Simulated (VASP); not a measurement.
**Vibrations of BPO4: a test of the settings**

Aim: test the modes of BPO4 against the numerical settings. The starting structure is a measured crystal structure from the Crystallography Open Database.

Main program and level: VASP 6.6.1; Kohn-Sham DFT with plane waves and PAW; LDA.

The database entry behind the starting cell is an old determination (1934), so it need not match the best structure at ambient conditions.

**1. Set-up**

Symmetry: I-4, No. 82, tetragonal system. The conventional cell has a = 4.332 Å, b = 4.332 Å, c = 6.640 Å, α = 90.00°, β = 90.00°, γ = 90.00°. P has 4 O at 1.54 Å nearest. Nearest to O lie 1 B at 1.44 Å and 1 P at 1.54 Å. Nearest to B lie 4 O at 1.44 Å. Farther neighbours and most contacts between anions are not listed.

Coordinates:

```xyz
6
Lattice="-2.1660 2.1660 3.3200 2.1660 -2.1660 3.3200 2.1660 2.1660 -3.3200" Properties=species:S:1:pos:R:3 pbc="T T T"
P     0.0000    0.0000    0.0000
O     3.2057    0.5978   -0.8698
O     1.5682    1.0397    4.1898
O    -1.0397    1.5682    2.4502
O     0.5978    1.1263    0.8698
B     0.0000    2.1660    1.6600
```

**2. Reference modes**

The cell comes from a relaxation at this level, not shown (61.75 Å³).

INCAR reads:

```
SYSTEM = BPO4
PREC = Accurate
ENCUT = 520
EDIFF = 1E-08
NELM = 100
ISMEAR = 0
SIGMA = 0.03
LREAL = .FALSE.
ALGO = Normal
GGA = CA
NBANDS = 22
LORBIT = 11
LWAVE = .FALSE.
LCHARG = .FALSE.
KPAR = 4
IBRION = 8
LEPSILON = .TRUE.
ISIF = 2
```

POSCAR reads:

```
BPO4
1.0
   -2.1583915058      2.1583915054      3.3139710465
    2.1583915058     -2.1583915054      3.3139710465
    2.1583915054      2.1583915058     -3.3139710465
P O B
1 4 1
Direct
    0.0000000000      0.0000000000      0.0000000000
    0.0132961121      0.6138199465      0.8809516569
    0.8676555448      0.9867038879      0.6005238344
    0.7328682896      0.1323444552      0.1190483431
    0.3861800535      0.2671317104      0.3994761656
    0.7500000000      0.2500000000      0.5000000000
```

KPOINTS reads:

```
Automatic mesh
0
Gamma
8 8 8
0 0 0
```

PAW data sets: P, O and B (LDA family, release 64).

Command:

```sh
mpirun -np 4 vasp_std
```

Output:

```text
[banner, memory and clock lines left out]
running    4 mpi-ranks, on    1 nodes
 distrk:  each k-point on    1 cores,    4 groups
 distr:  one band on    1 cores,    1 groups

 POSCAR found type information on POSCAR P O B
 POSCAR found :  3 types and       6 ions
 LDA part: xc-table for (Slater(with rela. corr.)+CA(PZ))
 , standard interpolation
 POSCAR, INCAR and KPOINTS ok, starting setup
 FFT: planning ... GRIDC
 FFT: planning ... GRID_SOFT
 FFT: planning ... GRID
 WAVECAR not read
 entering main loop
       N       E                     dE             d eps       ncg     rms          rms(c)
DAV:   1     0.173235087888E+03    0.17324E+03   -0.17692E+04  3440   0.137E+03
DAV:   2    -0.468192160965E+02   -0.22005E+03   -0.21227E+03  4636   0.316E+02
DAV:   3    -0.557138893922E+02   -0.88947E+01   -0.88620E+01  4362   0.662E+01
DAV:   4    -0.557965013769E+02   -0.82612E-01   -0.82570E-01  4242   0.718E+00
DAV:   5    -0.557976839076E+02   -0.11825E-02   -0.11824E-02  4344   0.847E-01    0.245E+01
DAV:   6    -0.509047891478E+02    0.48929E+01   -0.16435E+01  4272   0.280E+01    0.115E+01
DAV:   7    -0.508232910510E+02    0.81498E-01   -0.64188E-01  4362   0.536E+00    0.402E+00
DAV:   8    -0.507802514069E+02    0.43040E-01   -0.42014E-02  4356   0.167E+00    0.968E-01
DAV:   9    -0.507765675269E+02    0.36839E-02   -0.60952E-03  4320   0.590E-01    0.174E-01
DAV:  10    -0.507766288682E+02   -0.61341E-04   -0.26746E-04  4224   0.111E-01    0.102E-01
DAV:  11    -0.507766415788E+02   -0.12711E-04   -0.21308E-05  4332   0.378E-02    0.336E-02
DAV:  12    -0.507766431962E+02   -0.16174E-05   -0.30022E-06  4200   0.124E-02    0.231E-03
DAV:  13    -0.507766433039E+02   -0.10766E-06   -0.39723E-07  4260   0.485E-03    0.192E-03
DAV:  14    -0.507766432991E+02    0.48303E-08   -0.56533E-08  4332   0.181E-03
   1 F= -.50776643E+02 E0= -.50776643E+02  d E =-.300581E-19
 Linear response reoptimize wavefunctions to high precision
DAV:   1    -0.507766432997E+02   -0.66393E-09   -0.26461E-09  3018   0.388E-04
DAV:   2    -0.507766432998E+02   -0.37289E-10   -0.18862E-10  2886   0.109E-04
 Linear response G [H, r] |phi>, progress :
  Direction:   1
       N       E                     dE             d eps       ncg     rms
RMM:   1    -0.128087020787E+03   -0.12809E+03    0.86223E+01  8147   0.102E+02
RMM:   2    -0.115211965957E+03    0.12875E+02   -0.92349E+00  5911   0.216E+01
RMM:   3    -0.115303688282E+03   -0.91722E-01   -0.16307E-01  6162   0.247E+00
RMM:   4    -0.115305998996E+03   -0.23107E-02   -0.34631E-03  6462   0.348E-01
RMM:   5    -0.115305999469E+03   -0.47336E-06   -0.87445E-05  6514   0.580E-02
RMM:   6    -0.115305996308E+03    0.31610E-05    0.83658E-05  6541   0.104E-02
RMM:   7    -0.115305994543E+03    0.17647E-05    0.10482E-04  6545   0.266E-03
RMM:   8    -0.115305993897E+03    0.64627E-06    0.11160E-04  6000   0.133E-03
RMM:   9    -0.115305993921E+03   -0.23732E-07    0.11321E-04  5147   0.112E-03
RMM:  10    -0.115305994153E+03   -0.23209E-06    0.12828E-04  4623   0.110E-03
RMM:  11    -0.115305995044E+03   -0.89077E-06    0.11977E-04  4518   0.110E-03
RMM:  12    -0.115305995340E+03   -0.29630E-06    0.41506E-04  4519   0.111E-03
 Linear response G [H, r] |phi>, progress :
  Direction:   2
       N       E                     dE             d eps       ncg     rms
RMM:   1    -0.128297122190E+03   -0.12830E+03    0.88527E+01  8189   0.102E+02
RMM:   2    -0.114971986144E+03    0.13325E+02   -0.95884E+00  5921   0.219E+01
RMM:   3    -0.115068936294E+03   -0.96950E-01   -0.17746E-01  6150   0.255E+00
RMM:   4    -0.115071348259E+03   -0.24120E-02   -0.38724E-03  6437   0.360E-01
RMM:   5    -0.115071353906E+03   -0.56469E-05   -0.34595E-04  6517   0.599E-02
RMM:   6    -0.115071334353E+03    0.19553E-04   -0.19897E-06  6541   0.106E-02
RMM:   7    -0.115071329097E+03    0.52561E-05    0.54243E-05  6544   0.274E-03
RMM:   8    -0.115071326947E+03    0.21495E-05    0.75967E-05  6060   0.139E-03
RMM:   9    -0.115071326683E+03    0.26448E-06    0.79897E-05  5140   0.119E-03
RMM:  10    -0.115071325786E+03    0.89683E-06    0.96462E-05  4592   0.116E-03
RMM:  11    -0.115071326530E+03   -0.74453E-06    0.57749E-05  4486   0.116E-03
RMM:  12    -0.115071326025E+03    0.50510E-06    0.33005E-05  4473   0.117E-03
 Linear response G [H, r] |phi>, progress :
  Direction:   3
       N       E                     dE             d eps       ncg     rms
RMM:   1    -0.128286701021E+03   -0.12829E+03    0.82674E+01  8159   0.101E+02
RMM:   2    -0.115141826696E+03    0.13145E+02   -0.88812E+00  5894   0.211E+01
RMM:   3    -0.115227167714E+03   -0.85341E-01   -0.14727E-01  6127   0.238E+00
RMM:   4    -0.115229395483E+03   -0.22278E-02   -0.28399E-03  6475   0.331E-01
RMM:   5    -0.115229428712E+03   -0.33230E-04   -0.11815E-04  6514   0.550E-02
RMM:   6    -0.115229430011E+03   -0.12990E-05   -0.87869E-06  6530   0.974E-03
RMM:   7    -0.115229429962E+03    0.49213E-07   -0.52550E-06  6542   0.253E-03
RMM:   8    -0.115229429962E+03    0.86601E-10   -0.51315E-06  5952   0.129E-03
RMM:   9    -0.115229429957E+03    0.48875E-08   -0.52213E-06  5136   0.110E-03
RMM:  10    -0.115229429983E+03   -0.25501E-07   -0.58760E-06  4565   0.108E-03
RMM:  11    -0.115229429987E+03   -0.46494E-08    0.20263E-06  4509   0.108E-03
[...]
RMM:  11    -0.366771024955E+00    0.14305E-08    0.20746E-08 21249   0.538E-05    0.515E-06
 first order change of Fermi-energy  -0.16626E+01
 force on displaced ion       2 direction 1 : -37.428   3.488 -22.471
 Born effective charge ion    2 direction 1 :  -2.112   0.016  -0.868
 Linear response progress:
  Degree of freedom:   4/  7
       N       E                     dE             d eps       ncg     rms          rms(c)
RMM:   1    -0.374886636241E+00   -0.37489E+00    0.23462E-01 22691   0.384E+00
RMM:   2    -0.360790399219E+00    0.14096E-01   -0.10205E-02 18913   0.651E-01    0.324E-01
RMM:   3    -0.361657348711E+00   -0.86695E-03   -0.27653E-03 19561   0.309E-01    0.160E-01
RMM:   4    -0.362907285342E+00   -0.12499E-02   -0.40689E-04 17304   0.125E-01    0.631E-02
RMM:   5    -0.363559038263E+00   -0.65175E-03   -0.13028E-04 19856   0.598E-02    0.183E-02
RMM:   6    -0.363466029050E+00    0.93009E-04   -0.73451E-06 20206   0.193E-02    0.362E-03
RMM:   7    -0.363503690486E+00   -0.37661E-04   -0.13725E-06 20556   0.605E-03    0.868E-04
RMM:   8    -0.363499447194E+00    0.42433E-05    0.15143E-08 20859   0.993E-04    0.445E-04
RMM:   9    -0.363498528748E+00    0.91845E-06   -0.17921E-08 20752   0.475E-04    0.152E-04
RMM:  10    -0.363498959854E+00   -0.43111E-06   -0.25226E-08 21070   0.285E-04    0.520E-05
RMM:  11    -0.363499004198E+00   -0.44345E-07   -0.23422E-08 20596   0.123E-04    0.116E-05
RMM:  12    -0.363498982490E+00    0.21708E-07   -0.28584E-08 21086   0.489E-05    0.366E-06
RMM:  13    -0.363498994929E+00   -0.12439E-07   -0.25581E-08 20736   0.377E-05    0.145E-06
RMM:  14    -0.363499000368E+00   -0.54388E-08   -0.25652E-08 18691   0.359E-05    0.424E-07
 first order change of Fermi-energy   0.16231E+01
 force on displaced ion       2 direction 2 :   3.486 -17.202   2.567
 Born effective charge ion    2 direction 2 :  -0.003  -1.082   0.004
 Linear response progress:
  Degree of freedom:   5/  7
       N       E                     dE             d eps       ncg     rms          rms(c)
RMM:   1    -0.373385566338E+00   -0.37339E+00    0.30158E-01 22098   0.391E+00
RMM:   2    -0.363525049414E+00    0.98605E-02   -0.11481E-02 18876   0.667E-01    0.353E-01
RMM:   3    -0.364417141262E+00   -0.89209E-03   -0.19431E-03 18221   0.255E-01    0.201E-01
RMM:   4    -0.366337169507E+00   -0.19200E-02   -0.15057E-03 19607   0.203E-01    0.544E-02
RMM:   5    -0.366388715181E+00   -0.51546E-04   -0.61027E-05 20186   0.450E-02    0.965E-03
RMM:   6    -0.366440548140E+00   -0.51833E-04   -0.23787E-06 20981   0.835E-03    0.422E-03
RMM:   7    -0.366422522167E+00    0.18026E-04   -0.26231E-07 20840   0.358E-03    0.672E-04
RMM:   8    -0.366423521658E+00   -0.99949E-06   -0.48856E-09 21268   0.513E-04    0.369E-04
RMM:   9    -0.366424030663E+00   -0.50901E-06   -0.49457E-09 21171   0.271E-04    0.706E-05
RMM:  10    -0.366423841810E+00    0.18885E-06    0.33121E-09 21123   0.924E-05    0.163E-05
RMM:  11    -0.366423906383E+00   -0.64574E-07   -0.37461E-09 21332   0.554E-05    0.651E-06
RMM:  12    -0.366423951032E+00   -0.44649E-07   -0.31529E-08 21209   0.409E-05    0.236E-06
RMM:  13    -0.366423937382E+00    0.13650E-07   -0.28319E-08 19627   0.371E-05    0.469E-07
RMM:  14    -0.366423943510E+00   -0.61274E-08   -0.65310E-09 16722   0.361E-05    0.174E-07
 first order change of Fermi-energy  -0.18905E+01
 force on displaced ion       2 direction 3 : -22.470   2.571 -24.992
 Born effective charge ion    2 direction 3 :  -0.897   0.002  -1.643
 Linear response progress:
  Degree of freedom:   6/  7
       N       E                     dE             d eps       ncg     rms          rms(c)
RMM:   1    -0.594790568259E-01   -0.59479E-01    0.26756E-02 33068   0.205E+00
RMM:   2    -0.405299475677E-01    0.18949E-01   -0.56220E-03 20116   0.563E-01    0.182E-01
RMM:   3    -0.401928137945E-01    0.33713E-03   -0.43151E-04 19768   0.136E-01    0.101E-01
RMM:   4    -0.401619504998E-01    0.30863E-04   -0.22388E-04 19499   0.924E-02    0.228E-02
RMM:   5    -0.401837558391E-01   -0.21805E-04   -0.11184E-05 20046   0.209E-02    0.700E-03
RMM:   6    -0.401647696182E-01    0.18986E-04   -0.29947E-06 20001   0.107E-02    0.139E-03
RMM:   7    -0.401667261454E-01   -0.19565E-05   -0.14827E-08 20491   0.205E-03    0.703E-04
RMM:   8    -0.401663403282E-01    0.38582E-06   -0.12225E-07 20868   0.682E-04    0.232E-04
RMM:   9    -0.401658380669E-01    0.50226E-06   -0.10254E-07 20747   0.376E-04    0.526E-05
RMM:  10    -0.401659459090E-01   -0.10784E-06   -0.15226E-08 20825   0.828E-05    0.135E-05
RMM:  11    -0.401659975787E-01   -0.51670E-07    0.41690E-09 20922   0.280E-05    0.375E-06
RMM:  12    -0.401660148167E-01   -0.17238E-07    0.17835E-08 20266   0.176E-05    0.819E-07
RMM:  13    -0.401660216310E-01   -0.68143E-08    0.18239E-08 17992   0.145E-05    0.403E-07
 first order change of Fermi-energy  -0.44822E-01
 force on displaced ion       6 direction 1 : -29.036  -0.003  -0.000
 Born effective charge ion    6 direction 1 :   2.681  -0.523  -0.000
 Linear response progress:
  Degree of freedom:   7/  7
       N       E                     dE             d eps       ncg     rms          rms(c)
RMM:   1    -0.541060841379E-01   -0.54106E-01    0.63484E-02 18988   0.202E+00
RMM:   2    -0.402343541179E-01    0.13872E-01   -0.49606E-03 11586   0.532E-01    0.174E-01
RMM:   3    -0.399058561193E-01    0.32850E-03   -0.33981E-04 11552   0.121E-01    0.985E-02
RMM:   4    -0.398765622284E-01    0.29294E-04   -0.24973E-04 11385   0.959E-02    0.177E-02
RMM:   5    -0.398818780292E-01   -0.53158E-05   -0.94257E-06 11863   0.159E-02    0.691E-03
RMM:   6    -0.398653141160E-01    0.16564E-04   -0.32180E-06 11666   0.939E-03    0.119E-03
RMM:   7    -0.398672886970E-01   -0.19746E-05   -0.31245E-07 11769   0.208E-03    0.606E-04
RMM:   8    -0.398660251377E-01    0.12636E-05   -0.23174E-08 12188   0.753E-04    0.967E-05
RMM:   9    -0.398661751446E-01   -0.15001E-06    0.87916E-09 11789   0.124E-04    0.350E-05
RMM:  10    -0.398662617512E-01   -0.86607E-07    0.95949E-09 12167   0.522E-05    0.692E-06
RMM:  11    -0.398662787313E-01   -0.16980E-07    0.14642E-08 11946   0.261E-05    0.384E-06
RMM:  12    -0.398662702596E-01    0.84717E-08    0.95105E-08 12257   0.189E-05    0.726E-07
 first order change of Fermi-energy   0.16824E+01
 force on displaced ion       6 direction 3 :   0.000  -0.000 -29.284
 Born effective charge ion    6 direction 3 :   0.000   0.000   2.805
 Born effective charges drift removed
 Linear response finished
```

It took 12 min on 4 MPI ranks of Intel Xeon Platinum 8488C (Sapphire Rapids), shared host; peak memory 3.4 GiB.

Lines that name or quote the potential files are left out of all logs, and their timing lines are given in words.

(Part 1 of 3 ends here.)

[Lines on the potential files, build, host, timing and source positions are cut from VASP's logs without a mark.]

[Logs are printed without paths, hosts, clocks, repeated set-up lines and the standing remarks that a program may print on its own settings, such as how far it seeks lower states.]

[Hosts, paths, dates, database ids (printed as entryN), source tags and the programs' standing remarks are cut or masked in the printed files.]
